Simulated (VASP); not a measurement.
## RbCl: NMR shieldings

What are the shielding tensors of RbCl? The cell is of the CsCl type, one of the forms listed for this formula, which need not be the common one. The start is a cell from a database of measured crystal structures.

Program: VASP 6.6.1. Level of theory: LDA; plane waves and PAW (Rb_sv, Cl), in the first sound run; inputs show where later runs differ. Results are calculated unless marked as measured.

Report form: the programs' logs are mostly left out.

## 1. The structure

It takes space group Pm-3m (No. 221, cubic). The conventional cell has a = 3.740 Å, b = 3.740 Å, c = 3.740 Å, α = 90.00°, β = 90.00°, γ = 90.00°. Nearest to Rb lie 8 Cl at 3.24 Å. Nearest to Cl lie 8 Rb at 3.24 Å. Farther neighbours and most contacts between anions are not listed.

Coordinates:

```xyz
2
Lattice="3.7400 0.0000 0.0000 0.0000 3.7400 0.0000 0.0000 0.0000 3.7400" Properties=species:S:1:pos:R:3 pbc="T T T"
Rb    0.0000    0.0000    0.0000
Cl    1.8700    1.8700    1.8700
```

## 2. Ground state

A ground-state run shows first whether the cell has a gap, which the next steps need; its size sets how fine their mesh has to be.

INCAR reads:

```
SYSTEM = RbCl
PREC = Accurate
ENCUT = 400
EDIFF = 1E-07
NELM = 100
ISMEAR = 0
SIGMA = 0.01
LREAL = .FALSE.
ALGO = Normal
GGA = CA
NBANDS = 14
LORBIT = 11
LWAVE = .FALSE.
LCHARG = .FALSE.
KPAR = 4
```

POSCAR reads:

```
RbCl
1.0
    3.7400000000      0.0000000000      0.0000000000
    0.0000000000      3.7400000000      0.0000000000
    0.0000000000      0.0000000000      3.7400000000
Rb Cl
1 1
Direct
    0.0000000000      0.0000000000      0.0000000000
    0.5000000000      0.5000000000      0.5000000000
```

KPOINTS reads:

```
Automatic mesh
0
Gamma
5 5 5
0 0 0
```

PAW data sets: Rb_sv and Cl (PBE family, release 64).

Started as:

```
$ mpirun -np 4 vasp_std
```

Run time: 2.6 s. Hardware: 4 MPI ranks of AMD EPYC 7R43, shared host; peak memory 0.35 GiB.

The gap is read on the k-mesh alone, so it is an upper bound where the band edges lie off the mesh. The PAW data sets were made with PBE, though LDA sets exist; this is a small mismatch.

A gap read on the k-mesh alone can miss the band edges.

This step gave:

- free energy (TOTEN): -7.323 eV
- Fermi energy: -0.1196 eV
- pressure: 1.197 GPa
- gap on the k-mesh: 5.374 eV
- least direct gap on the k-mesh: 5.381 eV

The cell has a gap of 5.37 eV on this mesh. Spin-orbit coupling is left out, which can shift or reorder these edges.

## 3. Shielding tensors

This step: chemical shifts by linear response (GIPAW), LDA; plane waves and PAW (Rb_sv, Cl) (VASP 6.6.1).

LCHIMAG computes the induced currents by linear response. It needs tightly converged orbitals and a cutoff well above the default; LEFG adds the field gradients at no cost.

INCAR reads:

```
SYSTEM = RbCl
PREC = Accurate
ENCUT = 370
EDIFF = 1E-09
NELM = 100
ISMEAR = 0
SIGMA = 0.01
LREAL = .FALSE.
ALGO = Normal
GGA = CA
NBANDS = 14
LWAVE = .FALSE.
LCHARG = .FALSE.
KPAR = 4
LCHIMAG = .TRUE.
LEFG = .TRUE.
DQ = 0.001
ICHIBARE = 1
LNMR_SYM_RED = .TRUE.
```

POSCAR is that of step 2.

KPOINTS reads:

```
Automatic mesh
0
Gamma
6 6 6
0 0 0
```

Potentials, in the order of the species: Rb_sv and Cl (LDA family, release 64).

Started as:

```
$ mpirun -np 4 vasp_std
```

Wall time 63 s (4 MPI ranks); peak memory 0.55 GiB.

Numbers from this step:

* free energy (TOTEN): -7.257 eV
* Fermi energy: -0.088 eV
* pressure: 1.164 GPa
* gap on the k-mesh: 5.316 eV
* least direct gap on the k-mesh: 5.377 eV

Valence and core; the G = 0 term is that of a spherical sample. NMR shielding, by row:

| atom | isotropic shielding (ppm) | span (ppm) | skew | isotropic shielding without the G = 0 term (ppm) |
| --- | --- | --- | --- | --- |
| Rb1 | 2933 | 0 | - | 2920 |
| Cl2 | 751.5 | 0 | - | 738.7 |

Ordered as |Vzz| ≥ |Vxx| ≥ |Vyy|, the program's way. Electric field gradients, by row:

| atom | Vxx (V/Å²) | Vyy (V/Å²) | Vzz (V/Å²) | asymmetry |
| --- | --- | --- | --- | --- |
| Rb1 | 0 | 0 | 0 | - |
| Cl2 | 0 | 0 | 0 | - |

## 4. Summary of results

* Rb, isotropic shielding: 2933.1 ppm
* Cl, isotropic shielding: 751.5 ppm

In words: At LDA the isotropic shieldings are Rb 2933.1 ppm; Cl 751.5 ppm. In the first shielding run all tensors are isotropic to 0.5 ppm, as the cubic site symmetry asks. In the undistorted cell the field gradients vanish by symmetry; what its table shows is numerical noise. Shifts were not obtained, since a shift is the shielding of a reference compound, computed alike, less these values. The G = 0 term is the part set by the sample's shape, taken here for a sphere. Spin-orbit effects on the shifts of and near heavy atoms are left out. No finer mesh was run, so convergence in it isn't shown. VASP's guide advises NLSPLINE for shieldings, which this input doesn't set; the effect wasn't tested. The cell is of the CsCl type, one of the forms listed for this formula, which need not be the common one.

[Lines on the potential files, build, host, timing and source positions are cut from VASP's logs without a mark.]

[Logs are printed without paths, hosts, clocks, repeated set-up lines and the standing remarks that a program may print on its own settings, such as how far it seeks lower states.]

[Hosts, paths, dates, database ids (printed as entryN), source tags and the programs' standing remarks are cut or masked in the printed files.]
